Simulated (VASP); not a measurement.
# Te2Pt (Moncheite) with PBE + D3(BJ): from relaxation to properties

Aim: relax Te2Pt (Moncheite) with PBE + D3(BJ), compute its properties on that cell and hold them against experiment. The steps: full relaxation (PBE + D3(BJ)), single point with fields (PBE + D3(BJ)), bands along the symmetry lines (PBE + D3(BJ)), total and projected DOS (PBE + D3(BJ)), vibrations at Γ (PBE + D3(BJ)), core levels (PBE + D3(BJ)) and bands along the symmetry lines (PBE + D3(BJ) + SOC). The start is a cell from a database of measured crystal structures.

Main program and level: VASP 6.6.1; PBE with D3(BJ); plane waves and PAW (Te, Pt), in the first sound run; inputs show where later runs differ.

The experiments to compare with:

For PtTe2, trigonal 1T (CdI2 type) (flux-grown single crystal), “New three-dimensional dispersion in the type-II Dirac semimetals PtTe2 and PdTe2 revealed through Angle Resolved Photoemission Spectroscopy” (2024, arxiv:2312.15371) quotes earlier work: lattice constant a (a = b) 4.025 Å; lattice constant c 5.224 Å.

“Lorentz-violating type-II Dirac fermions in transition metal dichalcogenide PtTe2” (2016, arxiv:1607.03643) reports for PtTe2, 1T, CdI2-type trigonal, by Raman spectroscopy (self-flux grown single crystal; value given as approximate, 300 K): Raman mode (Eg) about 110 cm⁻¹; Raman mode (A1g) 157 cm⁻¹.

The database entry behind the starting cell differs from later determinations by our own check (about 0.4 % short, ideal inner coordinate), so it need not match the best structure at ambient conditions.

### 1. Set-up

Before any relaxation, the start is as follows. It takes space group P-3m1 (No. 164, trigonal). Conventional cell: a = 4.010 Å, b = 4.010 Å, c = 5.201 Å, α = 90.00°, β = 90.00°, γ = 120.00°. Nearest to Te lie 3 Pt at 2.66 Å. Nearest to Pt lie 6 Te at 2.66 Å. Farther neighbours and most contacts between anions are not listed.

Coordinates:

```
Te Pt
1.0
     4.01000    0.00000    0.00000
    -2.00500    3.47276    0.00000
     0.00000    0.00000    5.20100
Te Pt
2 1
Cartesian
  0.0000 2.3152 1.3002
  2.0050 1.1576 3.9007
  0.0000 0.0000 0.0000
```

### 2. Full relaxation (PBE + D3(BJ))

Properties are meant for the cell that this level of theory prefers, so cell and atoms are relaxed first (ISIF = 3) until forces and stress are small; EDIFFG sets the threshold. PBE, the usual starting point, adds the gradient of the density. A dispersion term adds the long-range attraction that semilocal functionals lack. D3 with Becke-Johnson damping keeps a finite attraction at short range.

File INCAR:

```
SYSTEM = Te2Pt
PREC = Accurate
ENCUT = 400
EDIFF = 1E-06
NELM = 100
ISMEAR = 0
SIGMA = 0.05
LREAL = .FALSE.
ALGO = Normal
GGA = PE
IVDW = 12
NBANDS = 17
LORBIT = 11
LWAVE = .FALSE.
LCHARG = .FALSE.
KPAR = 2
IBRION = 2
NSW = 60
ISIF = 3
EDIFFG = -0.01
```

File POSCAR:

```
Te2Pt
1.0
    4.0100000000      0.0000000000      0.0000000000
   -2.0050000000      3.4727618692      0.0000000000
    0.0000000000      0.0000000000      5.2010000000
Te Pt
2 1
Direct
    0.3333333333      0.6666666667      0.2500000000
    0.6666666667      0.3333333333      0.7500000000
    0.0000000000      0.0000000000      0.0000000000
```

File KPOINTS:

```
Automatic mesh
0
Gamma
6 6 4
0 0 0
```

The projector-augmented-wave data sets are Te and Pt (PBE family, release 64).

Run with:

```
> mpirun -np 2 vasp_std
```

The program printed:

```text
[banner, memory and clock lines left out]
running    2 mpi-ranks, on    1 nodes
 distrk:  each k-point on    1 cores,    2 groups
 distr:  one band on    1 cores,    1 groups

 POSCAR found type information on POSCAR TePt
 POSCAR found :  2 types and       3 ions
 LDA part: xc-table for (Slater+PW92), standard interpolation
 POSCAR, INCAR and KPOINTS ok, starting setup
 FFT: planning ... GRIDC
 FFT: planning ... GRID_SOFT
 FFT: planning ... GRID
 WAVECAR not read
 entering main loop
       N       E                     dE             d eps       ncg     rms          rms(c)
DAV:   1     0.846062895524E+02    0.84606E+02   -0.81709E+03   856   0.885E+02
DAV:   2    -0.108127636112E+02   -0.95419E+02   -0.93308E+02  1050   0.177E+02
DAV:   3    -0.137953104461E+02   -0.29825E+01   -0.29707E+01   972   0.332E+01
DAV:   4    -0.138333144998E+02   -0.38004E-01   -0.37996E-01  1170   0.400E+00
DAV:   5    -0.138337182061E+02   -0.40371E-03   -0.40370E-03  1007   0.329E-01    0.142E+01
DAV:   6    -0.135382703518E+02    0.29545E+00   -0.21979E+00   861   0.127E+01    0.911E+00
DAV:   7    -0.134488751430E+02    0.89395E-01   -0.52451E-01   843   0.679E+00    0.387E+00
DAV:   8    -0.134216613365E+02    0.27214E-01   -0.64686E-02   894   0.225E+00    0.762E-01
DAV:   9    -0.134206175383E+02    0.10438E-02   -0.88252E-03   916   0.766E-01    0.236E-01
DAV:  10    -0.134207449130E+02   -0.12737E-03   -0.77746E-04   962   0.183E-01    0.100E-01
DAV:  11    -0.134207493962E+02   -0.44832E-05   -0.50985E-05  1009   0.529E-02    0.740E-02
DAV:  12    -0.134207468368E+02    0.25594E-05   -0.51345E-06   895   0.176E-02    0.380E-02
DAV:  13    -0.134207464486E+02    0.38826E-06   -0.73178E-06   863   0.202E-02
   1 F= -.15114012E+02 E0= -.15113605E+02  d E =-.151140E+02
 curvature:   0.00 expect dE= 0.000E+00 dE for cont linesearch  0.000E+00
 trial: gam= 0.00000 g(F)=  0.112E+00 g(S)=  0.213E+00 ort = 0.000E+00 (trialstep = 0.100E+01)
 search vector abs. value=  0.325E+00
 bond charge predicted
       N       E                     dE             d eps       ncg     rms          rms(c)
DAV:   1    -0.150482073649E+02   -0.16275E+01   -0.28315E+01   850   0.412E+01    0.898E+00
DAV:   2    -0.138823414812E+02    0.11659E+01   -0.68222E+00   854   0.256E+01    0.579E+00
DAV:   3    -0.135714294617E+02    0.31091E+00   -0.96026E-01   835   0.857E+00    0.327E+00
DAV:   4    -0.135310704233E+02    0.40359E-01   -0.87142E-02   854   0.175E+00    0.209E+00
DAV:   5    -0.135106860136E+02    0.20384E-01   -0.57293E-02   876   0.144E+00    0.117E+00
DAV:   6    -0.135096501811E+02    0.10358E-02   -0.11055E-02   930   0.891E-01    0.604E-01
DAV:   7    -0.135096227797E+02    0.27401E-04   -0.10519E-03   905   0.224E-01    0.310E-01
DAV:   8    -0.135095670218E+02    0.55758E-04   -0.12238E-04   862   0.734E-02    0.180E-01
DAV:   9    -0.135095640807E+02    0.29412E-05   -0.17955E-05   966   0.233E-02    0.445E-02
DAV:  10    -0.135095635632E+02    0.51743E-06   -0.16457E-06   615   0.105E-02
   2 F= -.15044005E+02 E0= -.15043085E+02  d E =0.700070E-01
[... from here on, the cycles between the ionic steps are left out ...]
   3 F= -.15174906E+02 E0= -.15174400E+02  d E =-.608941E-01
   4 F= -.15174934E+02 E0= -.15174432E+02  d E =-.609220E-01
   5 F= -.15189832E+02 E0= -.15189377E+02  d E =-.148978E-01
   6 F= -.15200885E+02 E0= -.15200382E+02  d E =-.259510E-01
   7 F= -.15201049E+02 E0= -.15200607E+02  d E =-.261147E-01
   8 F= -.15203555E+02 E0= -.15203079E+02  d E =-.250577E-02
   9 F= -.15203580E+02 E0= -.15203100E+02  d E =-.253115E-02
  10 F= -.15204833E+02 E0= -.15204369E+02  d E =-.125277E-02
  11 F= -.15204854E+02 E0= -.15204387E+02  d E =-.127358E-02
  12 F= -.15204853E+02 E0= -.15204387E+02  d E =-.127348E-02
  13 F= -.15204913E+02 E0= -.15204463E+02  d E =-.599536E-04
  14 F= -.15204931E+02 E0= -.15204494E+02  d E =-.772948E-04
  15 F= -.15204942E+02 E0= -.15204515E+02  d E =-.112122E-04
 trial-energy change:   -0.000011  1 .order   -0.000007   -0.000043    0.000030
 step:   0.5933(harm=  0.5209)  dis= 0.00071  next Energy=   -15.204947 (dE=-0.160E-04)
 bond charge predicted
       N       E                     dE             d eps       ncg     rms          rms(c)
DAV:   1    -0.135122499497E+02   -0.36552E-03   -0.22129E-04   859   0.106E-01    0.193E-02
DAV:   2    -0.135122437549E+02    0.61948E-05   -0.48100E-05   889   0.622E-02    0.109E-02
DAV:   3    -0.135122418215E+02    0.19334E-05   -0.54161E-06   827   0.216E-02    0.754E-03
DAV:   4    -0.135122412301E+02    0.59138E-06   -0.65232E-07   408   0.432E-03
  16 F= -.15204947E+02 E0= -.15204516E+02  d E =-.161167E-04
 curvature:  -0.37 expect dE=-0.632E-05 dE for cont linesearch -0.676E-06
 trial: gam= 0.00000 g(F)=  0.123E-06 g(S)=  0.171E-04 ort =-0.115E-04 (trialstep = 0.824E+00)
 search vector abs. value=  0.173E-04
 reached required accuracy - stopping structural energy minimisation
```

Elapsed: 37 s, on 2 MPI ranks of AMD EPYC 9R45, shared host; peak memory 0.34 GiB.

The logs omit lines about the potential files and the build; timing stands in the text.

Parts of OUTCAR (step 2):

```text
ion  position               nearest neighbor table
   1  0.333  0.667  0.250-   3 2.66   3 2.66   3 2.66   2 3.48   2 3.48   2 3.48   2 3.48   2 3.48
                             2 3.48
   2  0.667  0.333  0.750-   3 2.66   3 2.66   3 2.66   1 3.48   1 3.48   1 3.48   1 3.48   1 3.48
                             1 3.48
   3  0.000  0.000  0.000-   1 2.66   2 2.66   2 2.66   1 2.66   2 2.66   1 2.66

  LATTYP: Found a hexagonal cell.
 ALAT       =     4.0100000000
 C/A-ratio  =     1.2970074813

 Subroutine GETGRP returns: Found 12 space group operations
 (whereof 12 operations were pure point group operations)

The static configuration has the point symmetry D_3d.

 Found     24 irreducible k-points:

   k-points           NKPTS =     24   k-points in BZ     NKDIM =     24   number of bands    NBANDS=     17

   dimension x,y,z NGX =    28 NGY =   28 NGZ =   36
   dimension x,y,z NGXF=    56 NGYF=   56 NGZF=   72

   ENCUT  =  400.0 eV  29.40 Ry    5.42 a.u.   6.54  6.54  8.48*2*pi/ulx,y,z

   NELECT =      22.0000    total number of electrons

 k-points in reciprocal lattice and weights: Automatic mesh
   0.00000000  0.00000000  0.00000000       0.007
   0.16666667  0.00000000  0.00000000       0.042
   0.33333333  0.00000000  0.00000000       0.042
   0.50000000  0.00000000  0.00000000       0.021
   0.16666667  0.16666667  0.00000000       0.042
   0.33333333  0.16666667  0.00000000       0.083
   0.33333333  0.33333333  0.00000000       0.014
   0.00000000  0.00000000  0.25000000       0.014
   0.16666667  0.00000000  0.25000000       0.042
[...]
0.33333333  0.16666667  0.50000000       0.083
   0.33333333  0.33333333  0.50000000       0.014

 Edisp (eV)   -1.69306

 average (electrostatic) potential at core
       1 -86.4654       2 -86.4654       3 -65.9572

 E-fermi :   8.8349

 k-point     1 :       0.0000    0.0000    0.0000
  band No.  band energies     occupation
    ...
      6       5.1058      2.00000
      7       5.1058      2.00000
      8       6.1594      2.00000
      9       8.3427      2.00000
     10       8.3427      2.00000
     11       9.6449      0.00000
     12       9.6449      0.00000
     13      10.4202      0.00000
     14      11.4349      0.00000
     15      13.0348      0.00000
    ...

 k-point     2 :       0.1667    0.0000    0.0000
  band No.  band energies     occupation
    ...
      7       4.9831      2.00000
      8       5.7607      2.00000
      9       6.9669      2.00000
     10       7.5178      2.00000
     11       8.4732      2.00000
     12      10.3464      0.00000
     13      10.7501      0.00000
     14      12.7185      0.00000
     15      13.5915      0.00000
     16      15.1975      0.00000
    ...

 k-point     3 :       0.3333    0.0000    0.0000
  band No.  band energies     occupation
    ...
      7       4.8900      2.00000
      8       5.3415      2.00000
      9       6.2683      2.00000
     10       6.3393      2.00000
     11       6.9207      2.00000
     12       9.7001      0.00000
     13      11.1463      0.00000
     14      12.6746      0.00000
     15      14.3823      0.00000
     16      14.9170      0.00000
    ...

 Edisp (eV)   -1.69271

  Total       0.00959     0.00959     0.02969     0.00000     0.00000     0.00000
  in kB       0.21148     0.21148     0.65497     0.00000     0.00000     0.00000
  external pressure =        0.36 kB  Pullay stress =        0.00 kB

  energy-cutoff  :      400.00
  volume of cell :       72.64
      direct lattice vectors                 reciprocal lattice vectors
     4.045731631  0.000000000 -0.000000000     0.247174082  0.142706022  0.000000000
    -2.022865816  3.503706370  0.000000000    -0.000000000  0.285412045  0.000000000
     0.000000000 -0.000000000  5.124410122     0.000000000 -0.000000000  0.195144412

 POSITION                                       TOTAL-FORCE (eV/Angst)
 -----------------------------------------------------------------------------------
     -0.00000      2.33580      1.35958        -0.000000      0.000000     -0.001128
      2.02287      1.16790      3.76483         0.000000     -0.000000      0.001128
      0.00000     -0.00000      0.00000        -0.000000      0.000000      0.000000
 -----------------------------------------------------------------------------------
    total drift:                                0.000000      0.000000     -0.000000

  FREE ENERGIE OF THE ION-ELECTRON SYSTEM (eV)
  ---------------------------------------------------
  free  energy   TOTEN  =       -15.2049469035 eV

  energy  without entropy=      -15.2040859022  energy(sigma->0) =      -15.20451640

 reached required accuracy - stopping structural energy minimisation

 total charge
# of ion       s       p       d       tot
------------------------------------------
    1        1.397   1.860   0.073   3.331
    2        1.397   1.860   0.073   3.331
    3        0.671   0.628   8.092   9.391
--------------------------------------------------
tot          3.466   4.347   8.238  16.052

[... 3 further parts left out ...]
```

The k-mesh is coarse for a metal. The run keeps the 12 symmetry operations of its start, so it cannot find a distortion of lower symmetry.

The steps of the relaxation:

```
step  energy less that of the first step (eV)  largest force (eV/Å)  pressure (GPa)  volume (Å³)
   1                                   0.0000                1.0756            4.60        72.43
   2                                   0.0700                0.4823           -7.10        79.94
   3                                  -0.0609                0.3573           -0.93        75.29
   4                                  -0.0609                0.3712           -0.81        75.23
   5                                  -0.0758                0.2542           -0.53        74.44
   6                                  -0.0869                0.0031            0.24        72.85
   7                                  -0.0870                0.0257            0.17        73.02
   8                                  -0.0895                0.0659           -0.45        73.09
   9                                  -0.0896                0.0749           -0.52        73.10
  10                                  -0.0908                0.0187            0.12        72.51
  11                                  -0.0908                0.0247            0.06        72.57
  12                                  -0.0908                0.0256            0.05        72.58
  13                                  -0.0909                0.0197           -0.01        72.63
  14                                  -0.0909                0.0141           -0.05        72.67
  15                                  -0.0909                0.0049            0.06        72.62
  16                                  -0.0909                0.0011            0.04        72.64
```

| conventional cell, symmetrised | before | after | change |
| --- | --- | --- | --- |
| a (Å) | 4.010 | 4.046 | +0.9 % |
| b (Å) | 4.010 | 4.046 | +0.9 % |
| c (Å) | 5.201 | 5.124 | -1.5 % |
| volume (Å³/atom) | 24.14 | 24.21 | +0.3 % |

The atoms that moved most (Å, as changes of fractional coordinates times the final cell):

```
atom     dx     dy      dz  length
 Te2  0.000  0.000  -0.078   0.078
 Te1  0.000  0.000   0.078   0.078
```

The relaxed structure:

```cif
data_structure
_symmetry_space_group_name_H-M 'P 1'
_symmetry_Int_Tables_number 1
_cell_length_a 4.0457
_cell_length_b 4.0457
_cell_length_c 5.1244
_cell_angle_alpha 90.000
_cell_angle_beta 90.000
_cell_angle_gamma 120.000
_cell_volume 72.64
loop_
_atom_site_label
_atom_site_type_symbol
_atom_site_fract_x
_atom_site_fract_y
_atom_site_fract_z
_atom_site_occupancy
Te1 Te 0.33333 0.66667 0.26531 1
Te2 Te 0.66667 0.33333 0.73469 1
Pt3 Pt 0.00000 0.00000 0.00000 1
```

Numbers from this step:

```yaml
electrons: 22
bands: 17
irreducible_k_points: 24
symmetry_operations: 12
free_energy_toten: -15.20 eV
energy_at_zero_smearing: -15.20 eV
fermi_energy: 8.835 eV
pressure: 0.03593 GPa
metallic: yes
scf_cycles_over_all_ionic_steps: 106
```

It ends with a largest force of 0.001 eV/Å and a pressure of 0.04 GPa. The volume lies +0.3 % from that of the database's start.

[end of part 1 of 4]

[Lines on the potential files, build, host, timing and source positions are cut from VASP's logs without a mark.]

[Logs are printed without paths, hosts, clocks, repeated set-up lines and the standing remarks that a program may print on its own settings, such as how far it seeks lower states.]

[Hosts, paths, dates, database ids (printed as entryN), source tags and the programs' standing remarks are cut or masked in the printed files.]

[A measured line is paired with the nearest computed mode of its activity, which favours agreement.]

[In band tables of VASP the shares of atoms and orbitals are scaled to a sum of 1 inside the atoms' spheres.]
